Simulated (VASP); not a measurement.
# BW2 (I4/mcm) in VASP: notebook, part 2 of 2

VASP 6.6.1. Earlier steps stand in the parts before.

### Step 3. Relaxation of shape and atoms at fixed volume, PBEsol (11.04 Å³/atom)

This run uses another cell than the first one, of 11.04 Å³/atom.

Input file INCAR:

```
PREC = Accurate ; ENCUT = 600
EDIFF = 1E-6 ; ISMEAR = 0
SIGMA = 0.1 ; LREAL = False
LASPH = True ; NELM = 80
ALGO = Fast ; ISIF = 4
LWAVE = False ; LCHARG = False
GGA = PS ; IBRION = 2
NSW = 50 ; EDIFFG = -0.01
```

Input file KPOINTS:

```
regular mesh
0
Gamma
  10 10 10
```

Input file POSCAR:

```
BW2
1.0
   -2.6820994707      2.6820994707      2.3024464335
    2.6820994707     -2.6820994707      2.3024464335
    2.6820994707      2.6820994707     -2.3024464335
B W
2 4
Direct
    0.2500000000      0.2500000000      0.0000000000
    0.7500000000      0.7500000000      0.0000000000
    0.6695286058      0.1695286058      0.8390572115
    0.1695286058      0.3304713942      0.5000000000
    0.3304713942      0.8304713942      0.1609427885
    0.8304713942      0.6695286058      0.5000000000
```

Potentials or basis: VASP PAW PBE potentials, release 64 (B, W_sv).

On the command line:

```sh
$ cat potpaw_PBE.64/B/POTCAR potpaw_PBE.64/W_sv/POTCAR > POTCAR
$ mpirun -np 1 vasp_std > vasp.out
```

OUTCAR:

```text
PREC = Accurate
   ENCUT = 600
   EDIFF = 1E-6
   ISMEAR = 0
   LREAL = False
   LASPH = True
   NELM = 80
   ISIF = 4
   GGA = PS
   IBRION = 2
   NSW = 50
   EDIFFG = -0.01

 ion  position               nearest neighbor table
   1  0.250  0.250  0.000-   5 2.30   3 2.30   4 2.30   4 2.30   6 2.30   6 2.30   5 2.30   3 2.30

   2  0.750  0.750  0.000-   5 2.30   3 2.30   6 2.30   6 2.30   4 2.30   4 2.30   3 2.30   5 2.30

   3  0.670  0.170  0.839-   1 2.30   2 2.30   1 2.30   2 2.30   5 2.57   5 2.61   5 2.61   6 2.82
                             4 2.82   4 2.82   6 2.82   6 2.93   4 2.93   4 2.93   6 2.93
   4  0.170  0.330  0.500-   2 2.30   1 2.30   1 2.30   2 2.30   6 2.57   6 2.61   6 2.61   3 2.82
                             5 2.82   5 2.82   3 2.82   3 2.93   5 2.93   3 2.93   5 2.93
   5  0.330  0.830  0.161-   1 2.30   2 2.30   1 2.30   2 2.30   3 2.57   3 2.61   3 2.61   6 2.82
                             4 2.82   6 2.82   4 2.82   4 2.93   6 2.93   6 2.93   4 2.93
   6  0.830  0.670  0.500-   1 2.30   2 2.30   2 2.30   1 2.30   4 2.57   4 2.61   4 2.61   5 2.82
                             3 2.82   3 2.82   5 2.82   5 2.93   3 2.93   3 2.93   5 2.93

  LATTYP: Found a body centered tetragonal cell.
 ALAT       =     5.3641989414
 C/A-ratio  =     0.8584493076

  Lattice vectors:

 A1 = (  -2.6820994707,   2.6820994707,   2.3024464335)
 A2 = (   2.6820994707,  -2.6820994707,   2.3024464335)
 A3 = (   2.6820994707,   2.6820994707,  -2.3024464335)

Analysis of symmetry for initial positions (statically):
=====================================================================
 Subroutine PRICEL returns:
 Original cell was already a primitive cell.

 Routine SETGRP: Setting up the symmetry group for a
 body centered tetragonal supercell.

 Subroutine GETGRP returns: Found 16 space group operations
 (whereof  8 operations were pure point group operations)
 out of a pool of 16 trial point group operations.

The static configuration has the point symmetry C_4h.
 The point group associated with its full space group is D_4h.

Analysis of symmetry for dynamics (positions and initial velocities):
[... 149 lines left out ...]
   LEPSILON=     F    determine dielectric tensor
   LRPA    =     F    only Hartree local field effects (RPA)
 conjugate gradient relaxation of ions
 non-spin polarized calculation
 RMM-DIIS sequential band-by-band and
 Gauss-broadening in eV      SIGMA  =   0.10
  energy-cutoff  :      600.00
  volume of cell :       66.25
 maximum number of plane-waves:      2236
   NGX = 17   NGY = 17   NGZ = 17

--------------------------------------- Ionic step        1  -------------------------------------------

 number of electron      62.0000003 magnetization

 Free energy of the ion-electron system (eV)
  ---------------------------------------------------
  ext. energy  EPLUGINS =         0.00000000
  ---------------------------------------------------
  free energy    TOTEN  =       -70.29740108 eV

  energy without entropy =      -70.28070624  energy(sigma->0) =      -70.28905366

------------------------ aborting loop because EDIFF is reached ----------------------------------------

  FORCE on cell =-STRESS in cart. coord.  units (eV):
  Direction    XX          YY          ZZ          XY          YZ          ZX
  --------------------------------------------------------------------------------------
  -------------------------------------------------------------------------------------
  Total       17.0104835     17.0104835     17.1156276      0.0000000      0.0000000      0.0000000
  in kB      411.3655826    411.3655826    413.9082895      0.0000000      0.0000000      0.0000000
  external PRESSURE =     412.2131516 kB  Pullay stress =       0.0000000 kB
[... 67 lines left out ...]
--------------------------------------- Ionic step        3  -------------------------------------------

 number of electron      62.0000004 magnetization

 Free energy of the ion-electron system (eV)
  ---------------------------------------------------
  ext. energy  EPLUGINS =         0.00000000
  ---------------------------------------------------
  free energy    TOTEN  =       -70.29754688 eV

  energy without entropy =      -70.28087280  energy(sigma->0) =      -70.28920984

 E-fermi :  12.8724     XC(G=0): -14.3541

 val. band max:       12.8674545522   @ k =  -0.2000  -0.2000   0.1000
 cond. band min:      12.8775797933   @ k =  -0.2000   0.2000   0.1000
 fundamental gap:      0.0101252410
 Fermi energy:        12.8723589977

 k-point     1 :       0.0000    0.0000    0.0000
  band No.  band energies     occupation
      1     -61.1262      2.00000
      2     -60.9859      2.00000
      3     -60.8793      2.00000
      4     -60.8793      2.00000
      5     -25.9611      2.00000
      6     -25.8447      2.00000
[... 949 lines left out ...]
     36      16.0447      0.00000
     37      16.5393      0.00000

 [... further k-points ...]

------------------------ aborting loop because EDIFF is reached ----------------------------------------

  FORCE on cell =-STRESS in cart. coord.  units (eV):
  Direction    XX          YY          ZZ          XY          YZ          ZX
  --------------------------------------------------------------------------------------
  -------------------------------------------------------------------------------------
  Total       17.0357636     17.0357636     17.0246877      0.0000000     -0.0000000      0.0000000
  in kB      411.9769336    411.9769336    411.7090842      0.0000000     -0.0000000      0.0000000
  external PRESSURE =     411.8876504 kB  Pullay stress =       0.0000000 kB
[... 21 lines left out ...]
  FREE ENERGIE OF THE ION-ELECTRON SYSTEM (eV)
  ---------------------------------------------------
  free  energy   TOTEN  =       -70.2975468830 eV

  energy  without entropy=      -70.2808727979  energy(sigma->0) =      -70.28920984

 reached required accuracy - stopping structural energy minimisation
```

CONTCAR:

```text
BW2
   1.00000000000000
    -2.6816905795425141    2.6816905795425141    2.3031486187321719
     2.6816905795425141   -2.6816905795425141    2.3031486187321719
     2.6816905795425141    2.6816905795425141   -2.3031486187321719
  B               W
     2     4
Direct
     0.2500000000000000    0.2500000000000000    0.0000000000000000
     0.7500000000000000    0.7500000000000000    0.0000000000000000
     0.6693570293195954    0.1693570293195954    0.8387140585391961
     0.1693570293195954    0.3306429706804046    0.5000000000000000
     0.3306429706804046    0.8306429706804046    0.1612859414608039
     0.8306429706804046    0.6693570293195954    0.5000000000000000

  0.00000000E+00  0.00000000E+00  0.00000000E+00
  0.00000000E+00  0.00000000E+00  0.00000000E+00
  0.00000000E+00  0.00000000E+00  0.00000000E+00
  0.00000000E+00  0.00000000E+00  0.00000000E+00
  0.00000000E+00  0.00000000E+00  0.00000000E+00
  0.00000000E+00  0.00000000E+00  0.00000000E+00
```

It took 7 min on 1 thread of Intel Xeon Platinum 8124M at 3.00GHz (Skylake/Cascade Lake), shared host; peak memory 0.38 GiB.

Results:

```
Free energy               : -70.2975 eV
Energy gained by relaxing : 0.0 meV/atom
Ionic steps               : 3
Pressure after relaxing   : 41.2 GPa
Band gap on the k mesh    : zero (bands 31 and 32 overlap by 1.20 eV)
```

The path:
| step | energy change (eV) | largest force (eV/Å) | pressure (GPa) | volume (Å³) |
| --- | --- | --- | --- | --- |
| 1 | 0.0000 | 0.0499 | 41.22 | 66.25 |
| 2 | 0.0000 | 0.0415 | 41.17 | 66.25 |
| 3 | -0.0001 | 0.0012 | 41.19 | 66.25 |

Final structure:
```xyz
6
Lattice="-2.6817 2.6817 2.3031 2.6817 -2.6817 2.3031 2.6817 2.6817 -2.3031" Properties=species:S:1:pos:R:3 pbc="T T T"
B     0.0000    0.0000    1.1516
B     0.0000    0.0000    3.4547
W     0.9083    3.5900    0.0000
W     1.7734    0.9083    0.0000
W     1.7734   -0.9083    2.3031
W     0.9083    1.7734    2.3031
```

Levels at points of the mesh, in eV from the Fermi level:
```csv
k point,band 29,band 30,band 31,band 32,band 33,band 34
"(0.00, 0.00, 0.00)",-1.78,-1.32,0.01,0.89,0.89,1.63
"(0.50, 0.00, 0.00)",-1.69,-1.69,0.28,0.28,2.20,2.20
"(0.50, 0.50, 0.00)",-1.53,-0.69,-0.52,0.39,0.51,0.75
"(0.50, 0.50, 0.50)",-2.14,-1.99,-1.29,-0.07,-0.07,0.19
```

Caveat: the PAW data sets were made with another functional, which shifts forces and pressure a little; spin-orbit coupling is left out, which moves the levels of the heavy elements.

### Step 4. Single point, PBEsol

This run uses another cell than the first one, of 11.04 Å³/atom.

Input file INCAR:

```
SYSTEM = BW2
  ALGO = Fast
  EDIFF = 1E-6
  ENCUT = 520
  GGA = PS
  ISIF = 2
  ISMEAR = 0
  LASPH = .True.
  LCHARG = .False.
  LREAL = .False.
  LWAVE = .False.
  NBANDS = 40
  NELM = 80
  PREC = Accurate
  SIGMA = 0.1
```

Input file KPOINTS:

```
k-points
0
Gamma
  10 10 10
  0 0 0
```

Input file POSCAR:

```
BW2
1.0
   -2.6813870684      2.6813870684      2.3026344061
    2.6813870684     -2.6813870684      2.3026344061
    2.6813870684      2.6813870684     -2.3026344061
B W
2 4
Direct
    0.2500000000      0.2500000000      0.0000000000
    0.7500000000      0.7500000000      0.0000000000
    0.6693070349      0.1693070349      0.8386140698
    0.1693070349      0.3306929651      0.5000000000
    0.3306929651      0.8306929651      0.1613859302
    0.8306929651      0.6693070349      0.5000000000
```

Potentials or basis: VASP PAW PBE potentials, release 64 (B, W_sv).

On the command line:

```sh
$ cat potpaw_PBE.64/B/POTCAR potpaw_PBE.64/W_sv/POTCAR > POTCAR
$ mpirun -np 1 vasp_std > vasp.out
```

OUTCAR:

```text
SYSTEM = BW2
   EDIFF = 1E-6
   ENCUT = 520
   GGA = PS
   ISIF = 2
   ISMEAR = 0
   LASPH = .True.
   LREAL = .False.
   NELM = 80
   PREC = Accurate

 ion  position               nearest neighbor table
   1  0.250  0.250  0.000-   6 2.30   5 2.30   3 2.30   4 2.30   5 2.30   4 2.30   6 2.30   3 2.30

   2  0.750  0.750  0.000-   5 2.30   4 2.30   3 2.30   5 2.30   6 2.30   6 2.30   3 2.30   4 2.30

   3  0.669  0.169  0.839-   1 2.30   2 2.30   1 2.30   2 2.30   5 2.57   5 2.61   5 2.61   4 2.82
                             6 2.82   6 2.82   4 2.82   6 2.93   4 2.93   4 2.93   6 2.93
   4  0.169  0.331  0.500-   2 2.30   1 2.30   1 2.30   2 2.30   6 2.57   6 2.61   6 2.61   5 2.82
                             5 2.82   3 2.82   3 2.82   3 2.93   3 2.93   5 2.93   5 2.93
   5  0.331  0.831  0.161-   1 2.30   2 2.30   1 2.30   2 2.30   3 2.57   3 2.61   3 2.61   4 2.82
                             6 2.82   6 2.82   4 2.82   4 2.93   6 2.93   4 2.93   6 2.93
   6  0.831  0.669  0.500-   1 2.30   2 2.30   2 2.30   1 2.30   4 2.57   4 2.61   4 2.61   3 2.82
                             5 2.82   5 2.82   3 2.82   3 2.93   3 2.93   5 2.93   5 2.93

  LATTYP: Found a body centered tetragonal cell.
 ALAT       =     5.3627741368
 C/A-ratio  =     0.8587474868

  Lattice vectors:

 A1 = (  -2.6813870684,   2.6813870684,   2.3026344061)
 A2 = (   2.6813870684,  -2.6813870684,   2.3026344061)
 A3 = (   2.6813870684,   2.6813870684,  -2.3026344061)

Analysis of symmetry for initial positions (statically):
=====================================================================
 Subroutine PRICEL returns:
 Original cell was already a primitive cell.

 Routine SETGRP: Setting up the symmetry group for a
 body centered tetragonal supercell.

 Subroutine GETGRP returns: Found 16 space group operations
 (whereof  8 operations were pure point group operations)
 out of a pool of 16 trial point group operations.

The static configuration has the point symmetry C_4h.
 The point group associated with its full space group is D_4h.

Analysis of symmetry for dynamics (positions and initial velocities):
=====================================================================
 Subroutine PRICEL returns:
 Original cell was already a primitive cell.

 Routine SETGRP: Setting up the symmetry group for a
 body centered tetragonal supercell.

 Subroutine GETGRP returns: Found 16 space group operations
 (whereof  8 operations were pure point group operations)
 out of a pool of 16 trial point group operations.

The dynamic configuration has the point symmetry C_4h.
 The point group associated with its full space group is D_4h.

 Subroutine INISYM returns: Found 16 space group operations
 (whereof  8 operations are pure point group operations),
 and found     1 'primitive' translations

----------------------------------------------------------------------------------------

                                     Primitive cell

  volume of cell :      66.2223

  direct lattice vectors                    reciprocal lattice vectors
    -2.681387068  2.681387068  2.302634406     0.000000000  0.186470654  0.217142591
     2.681387068 -2.681387068  2.302634406     0.186470654  0.000000000  0.217142591
     2.681387068  2.681387068 -2.302634406     0.186470654  0.186470654  0.000000000

  length of vectors
     4.436417297  4.436417297  4.436417297     0.286220561  0.286220561  0.263709328
[... 51 lines left out ...]
  0.500000 -0.000000  0.000000      4.000000
[... 16 lines left out ...]
  0.300000  0.300000  0.000000      8.000000
  0.400000  0.300000  0.000000     16.000000
 [... further k-points ...]
   k-points           NKPTS =    102   k-points in BZ     NKDIM =    102   number of bands    NBANDS=     40
   number of dos      NEDOS =    301   number of ions     NIONS =      6
   total plane-waves  NPLWV =  46656
   dimension x,y,z NGX =    36 NGY =   36 NGZ =   36
   dimension x,y,z NGXF=    72 NGYF=   72 NGZF=   72
   ions per type =               2   4
   NGX,Y,Z   is equivalent  to a cutoff of  13.49, 13.49, 13.49 a.u.
   NGXF,Y,Z  is equivalent  to a cutoff of  26.98, 26.98, 26.98 a.u.
 SYSTEM =  BW2
   PREC   = accura    normal or accurate (medium, high low for compatibility)
   ISTART =      0    job   : 0-new  1-cont  2-samecut
   ICHARG =      2    charge: 1-file 2-atom 10-const
   ISPIN  =      1    spin polarized calculation?
   LNONCOLLINEAR =      F non collinear calculations
   LSORBIT =      F    spin-orbit coupling
   LASPH  =      T    aspherical Exc in radial PAW
   ENCUT  =  520.0 eV  38.22 Ry    6.18 a.u.   8.25  8.25  8.25*2*pi/ulx,y,z
   NELM   =     80;   NELMIN=  2; NELMDL= -5     # of ELM steps
   EDIFF  = 0.1E-05   stopping-criterion for ELM
   LREAL  =      F    real-space projection
   EDIFFG = 0.1E-04   stopping-criterion for IOM
   NSW    =      0    number of steps for IOM
   IBRION =     -1    ionic relax: 0-MD 1-quasi-New 2-CG
   NFREE  =      0    steps in history (QN), initial steepest desc. (CG)
   ISIF   =      2    stress and relaxation
   ISYM   =      2    0-nonsym 1-usesym 2-fastsym
   POTIM  = 0.5000    time-step for ionic-motion
   TEBEG  =    0.0;   TEEND  =   0.0 temperature during run
   PSTRESS=    0.0 pullay stress
   NELECT =      62.0000    total number of electrons
   NUPDOWN=      -1.0000    fix difference up-down
   EMIN   =  10.00;   EMAX   =-10.00  energy-range for DOS
   EFERMI =   0.00;   METHOD = LEGACY
   ISMEAR =     0;   SIGMA  =   0.10  broadening in eV -4-tet -1-fermi 0-gaus
   EFERMI_NEDOS =   21; number of points for ismear=-14 and -15
   IALGO  =     68    algorithm
   IMIX   =      4    mixing-type and parameters
     AMIX     =   0.40;   BMIX     =  1.00
     AMIX_MAG =   1.60;   BMIX_MAG =  1.00
  volume/ion in A,a.u.               =      11.04        74.48
  Fermi-wavevector in a.u.,A,eV,Ry     =   1.601539  3.026469 34.897933  2.564926
  Thomas-Fermi vector in A             =   2.698501
   LORBIT       =      0    0 simple, 1 ext, 2 COOP (PROOUT), +10 PAW based schemes
   GGA     = PS    functional components
   LHFCALC =     F    Hartree Fock is set to
   AEXX    =    0.0000 exact exchange contribution
   IVDW    =     0    specifies the selected vdW correction
   LEPSILON=     F    determine dielectric tensor
   LRPA    =     F    only Hartree local field effects (RPA)
 non-spin polarized calculation
 RMM-DIIS sequential band-by-band and
 Gauss-broadening in eV      SIGMA  =   0.10
  energy-cutoff  :      520.00
  volume of cell :       66.22
 maximum number of plane-waves:      1818
 NGX is ok and might be reduce to    36
   NGX = 17   NGY = 17   NGZ = 17

 number of electron      62.0000004 magnetization

 Free energy of the ion-electron system (eV)
  ---------------------------------------------------
  ext. energy  EPLUGINS =         0.00000000
  ---------------------------------------------------
  free energy    TOTEN  =       -70.28715845 eV

  energy without entropy =      -70.27049455  energy(sigma->0) =      -70.27882650

 E-fermi :  12.8793     XC(G=0): -14.3568

 val. band max:       12.8764065644   @ k =  -0.2000  -0.2000   0.1000
 cond. band min:      12.8837556522   @ k =  -0.2000   0.2000   0.1000
 fundamental gap:      0.0073490878
 Fermi energy:        12.8793223831

 k-point     1 :       0.0000    0.0000    0.0000
  band No.  band energies     occupation
      1     -61.1185      2.00000
      2     -60.9779      2.00000
      3     -60.8710      2.00000
      4     -60.8710      2.00000
      5     -25.9551      2.00000
      6     -25.8372      2.00000
[... 1021 lines left out ...]
     39      17.3098      0.00000
     40      17.9239      0.00000

 [... further k-points ...]

------------------------ aborting loop because EDIFF is reached ----------------------------------------

  FORCE on cell =-STRESS in cart. coord.  units (eV):
  Direction    XX          YY          ZZ          XY          YZ          ZX
  --------------------------------------------------------------------------------------
  -------------------------------------------------------------------------------------
  Total       17.0925564     17.0925564     17.0916090      0.0000000     -0.0000000      0.0000000
  in kB      413.5362666    413.5362666    413.5133452      0.0000000     -0.0000000      0.0000000
  external PRESSURE =     413.5286262 kB  Pullay stress =       0.0000000 kB

 VOLUME and BASIS-vectors are now :
 -----------------------------------------------------------------------------
  energy-cutoff  :      520.00
  volume of cell :       66.22
      direct lattice vectors                 reciprocal lattice vectors
    -2.681387068  2.681387068  2.302634406     0.000000000  0.186470654  0.217142591
     2.681387068 -2.681387068  2.302634406     0.186470654  0.000000000  0.217142591
     2.681387068  2.681387068 -2.302634406     0.186470654  0.186470654  0.000000000

 POSITION                                       TOTAL-FORCE (eV/Angst)
 -----------------------------------------------------------------------------------
      0.00000      0.00000      1.15132         0.000000     -0.000000     -0.000000
      0.00000      0.00000      3.45395         0.000000     -0.000000     -0.000000
      0.90796      3.58934     -0.00000         0.007916      0.007916     -0.000000
      1.77343      0.90796      0.00000        -0.007916      0.007916     -0.000000
      1.77343     -0.90796      2.30263        -0.007916     -0.007916      0.000000
      0.90796      1.77343      2.30263         0.007916     -0.007916     -0.000000
 -----------------------------------------------------------------------------------
    total drift:                               -0.000000      0.000000      0.000000

  FREE ENERGIE OF THE ION-ELECTRON SYSTEM (eV)
  ---------------------------------------------------
  free  energy   TOTEN  =       -70.2871584533 eV

  energy  without entropy=      -70.2704945498  energy(sigma->0) =      -70.27882650
```

Wall time 2 min (1 thread of Intel Xeon 6975P-C (Granite Rapids), shared host); peak memory 0.35 GiB.

Results:

- Free energy: -70.2872 eV
- Pressure: 41.4 GPa
- Largest force: 0.011 eV/Å
- Band gap on the k mesh: zero (bands 31 and 32 overlap by 1.20 eV)

Forces in eV/Å, atoms in the order of the input:
```
B    0.000  0.000  0.000
B    0.000  0.000  0.000
W    0.008  0.008  0.000
W   -0.008  0.008  0.000
W   -0.008 -0.008  0.000
W    0.008 -0.008  0.000
```

Caveat: the cell stands under pressure; the PAW data sets were made with another functional, which shifts forces and pressure a little; spin-orbit coupling is left out, which moves the levels of the heavy elements.

### Step 5. Overview

```csv
task,cell,cutoff (eV),gap on the mesh (eV),pressure (GPa)
relaxation of shape and atoms at fixed volume,"relaxed from a = 4.388 Å, angles 105.6, 105.6, 117.5°, 6 atoms",600,none,59.3
relaxation of shape and atoms at fixed volume,"relaxed from a = 4.437 Å, angles 105.6, 105.6, 117.5°, 6 atoms",600,none,41.2
single point,"a = 4.436 Å, angles 105.6, 105.6, 117.5°, 6 atoms",520,none,41.4
```

Alike in all rows: level PBEsol; potentials or basis VASP PAW PBE potentials, release 64 (B, W_sv); no spin polarisation; k mesh 10 × 10 × 10; smearing gaussian 0.1 eV.

Caveats: the PAW data sets were made with another functional, which shifts forces and pressure a little; spin-orbit coupling is left out, which moves the levels of the heavy elements; the cell stands under pressure (at least some runs).

Absolute energies hang on the potentials; compare differences alone.
